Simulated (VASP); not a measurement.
# K2NaCl3 (P-3m1) in VASP: settings compared

The runs below take K2NaCl3 through single point, relaxation of cell and atoms, with BLYP+D3(BJ), PBEsol, r2SCAN.

Program: VASP 6.6.1. These are calculated values, not measurements. Logs are shortened: lines on timing, memory, paths and dates and some standing lists are left out, and cuts for length are marked.

**1. The cell of the first run**

The structure is trigonal, space group P-3m1 (No. 164). The conventional cell has a = 4.200 Å, b = 4.200 Å, c = 10.471 Å, α = 90.00°, β = 90.00°, γ = 120.00°. K (site symmetry 3m) has 6 Cl at 3.07 Å within 4.0 Å. Within 3.7 Å of Na (site symmetry -3m) lie 6 Cl at 2.84 Å. Within 3.7 Å of Cl (site symmetry 3m) lie 3 Na at 2.84 Å and 3 K at 3.07 Å. Cl (site symmetry -3m) has 6 K at 3.07 Å within 4.0 Å.

**2. Single point, BLYP+D3(BJ)**

INCAR reads:

```
SYSTEM = K2NaCl3
AGGAC = 1.0
AGGAX = 1.0
ALDAC = 0.0
ALDAX = 1.0
ALGO = Normal
EDIFF = 1E-6
ENCUT = 520
GGA = B5
ISIF = 2
ISMEAR = 0
IVDW = 12
LASPH = .True.
LCHARG = .False.
LREAL = .False.
LWAVE = .False.
NBANDS = 32
NELM = 80
PREC = Accurate
SIGMA = 0.01
VDW_A1 = 0.4298
VDW_A2 = 4.2359
VDW_S6 = 1.0
VDW_S8 = 2.6996
```

KPOINTS reads:

```
k-points
0
Gamma
  6 6 2
  0 0 0
```

POSCAR reads:

```
K2NaCl3
1.0
    4.1998954081      0.0000000000      0.0000000000
   -2.0999477041      3.6372161167      0.0000000000
    0.0000000000      0.0000000000     10.4708731627
K Na Cl
2 1 3
Direct
    0.3333333333      0.6666666667      0.6796325947
    0.6666666667      0.3333333333      0.3203674053
    0.0000000000      0.0000000000      0.0000000000
    0.3333333333      0.6666666667      0.1410779996
    0.6666666667      0.3333333333      0.8589220004
    0.0000000000      0.0000000000      0.5000000000
```

Potentials or basis: VASP PAW PBE potentials, release 64 (K_sv, Na_pv, Cl).

On the command line:

```
$ cat potpaw_PBE.64/K_sv/POTCAR potpaw_PBE.64/Na_pv/POTCAR potpaw_PBE.64/Cl/POTCAR > POTCAR
$ mpirun -np 1 vasp_std > vasp.out
```

OUTCAR:

```text
SYSTEM = K2NaCl3
   EDIFF = 1E-6
   ENCUT = 520
   GGA = B5
   ISIF = 2
   ISMEAR = 0
   IVDW = 12
   LASPH = .True.
   LREAL = .False.
   NELM = 80
   PREC = Accurate
 IVDW          = 12

 ion  position               nearest neighbor table
   1  0.333  0.667  0.680-   5 3.07   5 3.07   5 3.07   6 3.07   6 3.07   6 3.07
   2  0.667  0.333  0.320-   4 3.07   4 3.07   4 3.07   6 3.07   6 3.07   6 3.07
   3  0.000  0.000  0.000-
   4  0.333  0.667  0.141-   2 3.07   2 3.07   2 3.07
   5  0.667  0.333  0.859-   1 3.07   1 3.07   1 3.07
   6  0.000  0.000  0.500-   1 3.07   2 3.07   2 3.07   1 3.07   2 3.07   1 3.07

  LATTYP: Found a hexagonal cell.
 ALAT       =     4.1998954081
 C/A-ratio  =     2.4931271247

  Lattice vectors:

 A1 = (   4.1998954081,   0.0000000000,   0.0000000000)
 A2 = (  -2.0999477041,   3.6372161167,   0.0000000000)
 A3 = (   0.0000000000,   0.0000000000,  10.4708731627)

Analysis of symmetry for initial positions (statically):
=====================================================================
 Subroutine PRICEL returns:
 Original cell was already a primitive cell.

 Routine SETGRP: Setting up the symmetry group for a
 hexagonal supercell.

 Subroutine GETGRP returns: Found 12 space group operations
 (whereof 12 operations were pure point group operations)
 out of a pool of 24 trial point group operations.

The static configuration has the point symmetry D_3d.

Analysis of symmetry for dynamics (positions and initial velocities):
=====================================================================
 Subroutine PRICEL returns:
 Original cell was already a primitive cell.

 Routine SETGRP: Setting up the symmetry group for a
 hexagonal supercell.

 Subroutine GETGRP returns: Found 12 space group operations
 (whereof 12 operations were pure point group operations)
 out of a pool of 24 trial point group operations.

The dynamic configuration has the point symmetry D_3d.

 Subroutine INISYM returns: Found 12 space group operations
 (whereof 12 operations are pure point group operations),
 and found     1 'primitive' translations

----------------------------------------------------------------------------------------

                                     Primitive cell

  volume of cell :     159.9523

  direct lattice vectors                    reciprocal lattice vectors
     4.199895408  0.000000000  0.000000000     0.238101167  0.137467773  0.000000000
    -2.099947704  3.637216117  0.000000000     0.000000000  0.274935546  0.000000000
     0.000000000  0.000000000 10.470873163     0.000000000  0.000000000  0.095503019

  length of vectors
     4.199895408  4.199895408 10.470873163     0.274935546  0.274935546  0.095503019

  position of ions in fractional coordinates (direct lattice)
     0.333333333  0.666666667  0.679632595
     0.666666667  0.333333333  0.320367405
     0.000000000  0.000000000  0.000000000
     0.333333333  0.666666667  0.141078000
     0.666666667  0.333333333  0.858922000
     0.000000000  0.000000000  0.500000000

  ion indices of the primitive-cell ions
   primitive index   ion index
                 1           1
                 2           2
                 3           3
                 4           4
                 5           5
                 6           6

----------------------------------------------------------------------------------------

 KPOINTS: k-points

Automatic generation of k-mesh.
 Grid dimensions read from file:
 generate k-points for:    6    6    2

 Generating k-lattice:

  Cartesian coordinates                     Fractional coordinates (reciprocal lattice)
     0.039683528  0.022911296  0.000000000     0.166666667  0.000000000  0.000000000
     0.000000000  0.045822591  0.000000000     0.000000000  0.166666667  0.000000000
     0.000000000  0.000000000  0.047751510     0.000000000  0.000000000  0.500000000

  Length of vectors
     0.045822591  0.045822591  0.047751510

  Shift w.r.t. Gamma in fractional coordinates (k-lattice)
     0.000000000  0.000000000  0.000000000

 Subroutine IBZKPT returns following result:
 ===========================================

 Found     14 irreducible k-points:

 Following reciprocal coordinates:
            Coordinates               Weight
  0.000000  0.000000  0.000000      1.000000
  0.166667  0.000000  0.000000      6.000000
  0.333333  0.000000  0.000000      6.000000
  0.500000  0.000000  0.000000      3.000000
  0.166667  0.166667  0.000000      6.000000
  0.333333  0.166667  0.000000     12.000000
  0.333333  0.333333  0.000000      2.000000
  0.000000  0.000000  0.500000      1.000000
  0.166667  0.000000  0.500000      6.000000
  0.333333  0.000000  0.500000      6.000000
  0.500000  0.000000  0.500000      3.000000
  0.166667  0.166667  0.500000      6.000000
  0.333333  0.166667  0.500000     12.000000
  0.333333  0.333333  0.500000      2.000000
   k-points           NKPTS =     14   k-points in BZ     NKDIM =     14   number of bands    NBANDS=     32
   number of dos      NEDOS =    301   number of ions     NIONS =      6
   total plane-waves  NPLWV =  81920
   dimension x,y,z NGX =    32 NGY =   32 NGZ =   80
   dimension x,y,z NGXF=    64 NGYF=   64 NGZF=  160
   ions per type =               2   1   3
   NGX,Y,Z   is equivalent  to a cutoff of  12.67, 12.67, 12.70 a.u.
   NGXF,Y,Z  is equivalent  to a cutoff of  25.33, 25.33, 25.40 a.u.
 SYSTEM =  K2NaCl3
   PREC   = accura    normal or accurate (medium, high low for compatibility)
   ISTART =      0    job   : 0-new  1-cont  2-samecut
   ICHARG =      2    charge: 1-file 2-atom 10-const
   ISPIN  =      1    spin polarized calculation?
   LNONCOLLINEAR =      F non collinear calculations
   LSORBIT =      F    spin-orbit coupling
   LASPH  =      T    aspherical Exc in radial PAW
   ENCUT  =  520.0 eV  38.22 Ry    6.18 a.u.   7.81  7.81 19.47*2*pi/ulx,y,z
   NELM   =     80;   NELMIN=  2; NELMDL= -5     # of ELM steps
   EDIFF  = 0.1E-05   stopping-criterion for ELM
   LREAL  =      F    real-space projection
   EDIFFG = 0.1E-04   stopping-criterion for IOM
   NSW    =      0    number of steps for IOM
   IBRION =     -1    ionic relax: 0-MD 1-quasi-New 2-CG
   NFREE  =      0    steps in history (QN), initial steepest desc. (CG)
   ISIF   =      2    stress and relaxation
   ISYM   =      2    0-nonsym 1-usesym 2-fastsym
   POTIM  = 0.5000    time-step for ionic-motion
   TEBEG  =    0.0;   TEEND  =   0.0 temperature during run
   PSTRESS=    0.0 pullay stress
   NELECT =      46.0000    total number of electrons
   NUPDOWN=      -1.0000    fix difference up-down
   EMIN   =  10.00;   EMAX   =-10.00  energy-range for DOS
   EFERMI =   0.00;   METHOD = LEGACY
   ISMEAR =     0;   SIGMA  =   0.01  broadening in eV -4-tet -1-fermi 0-gaus
   EFERMI_NEDOS =   21; number of points for ismear=-14 and -15
   IALGO  =     38    algorithm
   IMIX   =      4    mixing-type and parameters
     AMIX     =   0.40;   BMIX     =  1.00
     AMIX_MAG =   1.60;   BMIX_MAG =  1.00
  volume/ion in A,a.u.               =      26.66       179.90
  Fermi-wavevector in a.u.,A,eV,Ry     =   1.080597  2.042033 15.887399  1.167691
  Thomas-Fermi vector in A             =   2.216593
   LORBIT       =      0    0 simple, 1 ext, 2 COOP (PROOUT), +10 PAW based schemes
   GGA     = B5    functional components
   LHFCALC =     F    Hartree Fock is set to
   AEXX    =    0.0000 exact exchange contribution
   IVDW    =    12    specifies the selected vdW correction
   LEPSILON=     F    determine dielectric tensor
   LRPA    =     F    only Hartree local field effects (RPA)
 non-spin polarized calculation
 Gauss-broadening in eV      SIGMA  =   0.01
  energy-cutoff  :      520.00
  volume of cell :      159.95
 maximum number of plane-waves:      4344
 NGX is ok and might be reduce to    32
   NGX = 15   NGY = 15   NGZ = 39

 number of electron      46.0000014 magnetization

 Free energy of the ion-electron system (eV)
  ---------------------------------------------------
  ext. energy  EPLUGINS =         0.00000000
  ---------------------------------------------------
  free energy    TOTEN  =       -19.02350832 eV

  energy without entropy =      -19.02350832  energy(sigma->0) =      -19.02350832

 E-fermi :  -0.8160     XC(G=0):  -7.6699

 val. band max:       -0.9389699810   @ k =   0.0000   0.0000   0.0000
 cond. band min:       4.3329676507   @ k =   0.0000   0.0000   0.0000
 fundamental gap:      5.2719376317
 Fermi energy:        -0.8159750905

 k-point     1 :       0.0000    0.0000    0.0000
  band No.  band energies     occupation
      1     -28.1017      2.00000
      2     -28.0959      2.00000
      3     -22.0108      2.00000
      4     -21.9761      2.00000
      5     -21.9760      2.00000
      6     -13.5107      2.00000
[... 24 lines left out ...]
     31       8.6428      0.00000
     32       8.6536      0.00000

 k-point     2 :       0.1667    0.0000    0.0000
  band No.  band energies     occupation
      1     -28.0977      2.00000
      2     -28.0927      2.00000
      3     -22.0099      2.00000
      4     -21.9792      2.00000
      5     -21.9767      2.00000
      6     -13.4372      2.00000
[... 24 lines left out ...]
     31       8.3712      0.00000
     32       8.8194      0.00000
[... 383 lines left out ...]
     31       9.2970      0.00000
     32       9.4000      0.00000

 k-point    14 :       0.3333    0.3333    0.5000
  band No.  band energies     occupation
      1     -28.0824      2.00000
      2     -28.0824      2.00000
      3     -22.0068      2.00000
      4     -21.9845      2.00000
      5     -21.9845      2.00000
      6     -13.2917      2.00000
[... 24 lines left out ...]
     31       8.9805      0.00000
     32       8.9969      0.00000

------------------------ aborting loop because EDIFF is reached ----------------------------------------

 Edisp (eV)   -2.90482

 E8    (eV) :    -2.1487

  FORCE on cell =-STRESS in cart. coord.  units (eV):
  Direction    XX          YY          ZZ          XY          YZ          ZX
  --------------------------------------------------------------------------------------
  -------------------------------------------------------------------------------------
  Total      -0.04562    -0.04562    -0.02604     0.00000     0.00000     0.00000
  in kB      -0.45699    -0.45699    -0.26085     0.00000     0.00000     0.00000
  external pressure =       -0.39 kB  Pullay stress =        0.00 kB

 VOLUME and BASIS-vectors are now :
 -----------------------------------------------------------------------------
  energy-cutoff  :      520.00
  volume of cell :      159.95
      direct lattice vectors                 reciprocal lattice vectors
     4.199895408  0.000000000  0.000000000     0.238101167  0.137467773  0.000000000
    -2.099947704  3.637216117  0.000000000     0.000000000  0.274935546  0.000000000
     0.000000000  0.000000000 10.470873163     0.000000000  0.000000000  0.095503019

 POSITION                                       TOTAL-FORCE (eV/Angst)
 -----------------------------------------------------------------------------------
     -0.00000      2.42481      7.11635         0.000000     -0.000000     -0.002076
      2.09995      1.21241      3.35453        -0.000000      0.000000      0.002076
      0.00000      0.00000      0.00000        -0.000000      0.000000      0.000000
     -0.00000      2.42481      1.47721        -0.000000      0.000000     -0.014618
      2.09995      1.21241      8.99366         0.000000     -0.000000      0.014618
      0.00000      0.00000      5.23544        -0.000000      0.000000      0.000000
 -----------------------------------------------------------------------------------
    total drift:                               -0.000000      0.000000      0.000000

  FREE ENERGIE OF THE ION-ELECTRON SYSTEM (eV)
  ---------------------------------------------------
  free  energy   TOTEN  =       -21.9283329845 eV

  energy  without entropy=      -21.9283329845  energy(sigma->0) =      -21.92833298
```

It took 89 s on 1 thread of Oxide Virtual Turin-like, shared host; peak memory 0.25 GiB.

Results:

| Item | Value |
| --- | --- |
| Free energy | -21.9283 eV |
| Pressure | 0.0 GPa |
| Largest force | 0.015 eV/Å |
| Band gap on the k mesh | 5.27 eV, direct |
| Dispersion energy per atom | -0.484 eV |

Forces on the atoms (eV/Å):
```
K    0.000  0.000 -0.002
K    0.000  0.000  0.002
Na   0.000  0.000  0.000
Cl   0.000  0.000 -0.015
Cl   0.000  0.000  0.015
Cl   0.000  0.000  0.000
```

Caveat: the PAW data sets were made with another functional, which shifts forces and pressure a little.

**3. Single point, PBEsol**

This run uses another cell than the first one, of 27.43 Å³/atom, 1.029 times its volume.

INCAR reads:

```
PREC = Accurate ; ENCUT = 520
EDIFF = 1E-7 ; ISMEAR = 0
SIGMA = 0.01 ; LREAL = F
LASPH = T ; NELM = 100
ALGO = Normal ; ISIF = 2
LWAVE = F ; LCHARG = F
GGA = PS ; NBANDS = 32
```

KPOINTS reads:

```
regular mesh
0
Gamma
  6 6 2
```

POSCAR reads:

```
K2NaCl3
1.0
    4.2514321993      0.0000000000      0.0000000000
   -2.1257160996      3.6818482870      0.0000000000
    0.0000000000      0.0000000000     10.5136509192
K Na Cl
2 1 3
Direct
    0.3333333333      0.6666666667      0.6777764671
    0.6666666667      0.3333333333      0.3222235329
    0.0000000000      0.0000000000      0.0000000000
    0.3333333333      0.6666666667      0.1442759102
    0.6666666667      0.3333333333      0.8557240898
    0.0000000000      0.0000000000      0.5000000000
```

Potentials or basis: VASP PAW PBE potentials, release 64 (K_sv, Na_pv, Cl).

On the command line:

```
$ cat potpaw_PBE.64/K_sv/POTCAR potpaw_PBE.64/Na_pv/POTCAR potpaw_PBE.64/Cl/POTCAR > POTCAR
$ mpirun -np 1 vasp_std > vasp.out
```

It took 88 s on 1 thread of Oxide Virtual Turin-like, shared host; peak memory 0.25 GiB.

It converged, with:

```
Free energy            : -20.9574 eV
Pressure               : 0.0 GPa
Largest force          : 0.011 eV/Å
Band gap on the k mesh : 4.99 eV, direct
```

Forces on the atoms (eV/Å):
```
K    0.000  0.000 -0.002
K    0.000  0.000  0.002
Na   0.000  0.000  0.000
Cl   0.000  0.000 -0.011
Cl   0.000  0.000  0.011
Cl   0.000  0.000  0.000
```

Levels at points of the mesh, in eV from the valence-band top:
```tsv
k point	band 19	band 20	band 21	band 22	band 23	band 24	band 25	band 26	band 27	band 28
(0.00, 0.00, 0.00)	-0.28	-0.28	-0.03	-0.03	0.00	4.99	6.81	6.97	7.90	7.94
(0.50, 0.00, 0.00)	-0.54	-0.35	-0.34	-0.29	-0.26	6.48	7.35	7.72	8.01	8.30
(0.00, 0.00, 0.50)	-0.28	-0.13	-0.13	-0.11	-0.11	5.62	5.76	7.27	7.73	8.22
(0.50, 0.00, 0.50)	-0.52	-0.50	-0.39	-0.28	-0.23	6.66	7.33	7.38	8.11	8.40
```

Caveat: the PAW data sets were made with another functional, which shifts forces and pressure a little.

**4. Single point, r2SCAN**

This run uses another cell than the first one, of 27.90 Å³/atom, 1.047 times its volume.

POSCAR reads:

```
K2NaCl3
1.0
    4.2728849084      0.0000000000      0.0000000000
   -2.1364424542      3.7004268782      0.0000000000
    0.0000000000      0.0000000000     10.5886076921
K Na Cl
2 1 3
Direct
    0.3333333333      0.6666666667      0.6781779241
    0.6666666667      0.3333333333      0.3218220759
    0.0000000000      0.0000000000      0.0000000000
    0.3333333333      0.6666666667      0.1430744695
    0.6666666667      0.3333333333      0.8569255305
    0.0000000000      0.0000000000      0.5000000000
```

INCAR.step1 reads:

```
PREC     = Accurate       # precision mode
ENCUT    = 520            # plane-wave cutoff, eV
ISMEAR   = 0              # smearing method
SIGMA    = 0.01           # smearing width, eV
LREAL    = F              # projectors in reciprocal space
LASPH    = T              # aspherical terms in the spheres
NELM     = 80             # most SCF steps
NBANDS   = 32             # bands
GGA      = PE             # functional
ALGO     = Normal         # electronic algorithm
EDIFF    = 1E-4           # SCF threshold, eV
LWAVE    = T              # write WAVECAR
LCHARG   = F              # write CHGCAR
```

INCAR.step2 reads:

```
PREC     = Accurate       # precision mode
ENCUT    = 520            # plane-wave cutoff, eV
EDIFF    = 1E-6           # SCF threshold, eV
ISMEAR   = 0              # smearing method
SIGMA    = 0.01           # smearing width, eV
LREAL    = F              # projectors in reciprocal space
LASPH    = T              # aspherical terms in the spheres
NELM     = 80             # most SCF steps
ALGO     = Normal         # electronic algorithm
ISIF     = 2              # what is computed and relaxed
LWAVE    = F              # write WAVECAR
LCHARG   = F              # write CHGCAR
METAGGA  = R2SCAN         # meta-GGA
LMIXTAU  = T            
NBANDS   = 32             # bands
ISTART   = 1
```

KPOINTS is that of step 3.

On the command line:

```
$ cat potpaw_PBE.64/K_sv/POTCAR potpaw_PBE.64/Na_pv/POTCAR potpaw_PBE.64/Cl/POTCAR > POTCAR
$ cp INCAR.step1 INCAR
$ mpirun -np 1 vasp_std > vasp.out
$ cp INCAR.step2 INCAR
$ mpirun -np 1 vasp_std > vasp.out
```

Run time: 5.2 min. Hardware: 1 thread of Oxide Virtual Turin-like, shared host; peak memory 0.3 GiB.

It converged, with:

| Quantity | Value |
| --- | --- |
| Free energy | -46.6922 eV |
| Pressure | -0.1 GPa |
| Largest force | 0.014 eV/Å |
| Band gap on the k mesh | 5.78 eV, direct |

Forces on the atoms (eV/Å):
```
K    0.000  0.000  0.005
K    0.000  0.000 -0.005
Na   0.000  0.000  0.000
Cl   0.000  0.000 -0.014
Cl   0.000  0.000  0.014
Cl   0.000  0.000  0.000
```

Levels at points of the mesh, in eV from the valence-band top:
```
           k point  band 20  band 21  band 22  band 23  band 24  band 25  band 26  band 27
(0.00, 0.00, 0.00)    -0.27    -0.03    -0.03     0.00     5.78     7.56     7.71     8.54
(0.50, 0.00, 0.00)    -0.34    -0.34    -0.27    -0.24     7.13     8.07     8.43     8.90
(0.00, 0.00, 0.50)    -0.14    -0.14    -0.10    -0.10     6.43     6.48     7.99     8.41
(0.50, 0.00, 0.50)    -0.46    -0.38    -0.26    -0.22     7.31     8.01     8.08     8.98
```

Caveat: the PAW data sets were made with another functional, which shifts forces and pressure a little. r2SCAN opens gaps a little over a GGA but as a rule still falls short of measured ones.

[end of part 1 of 2]
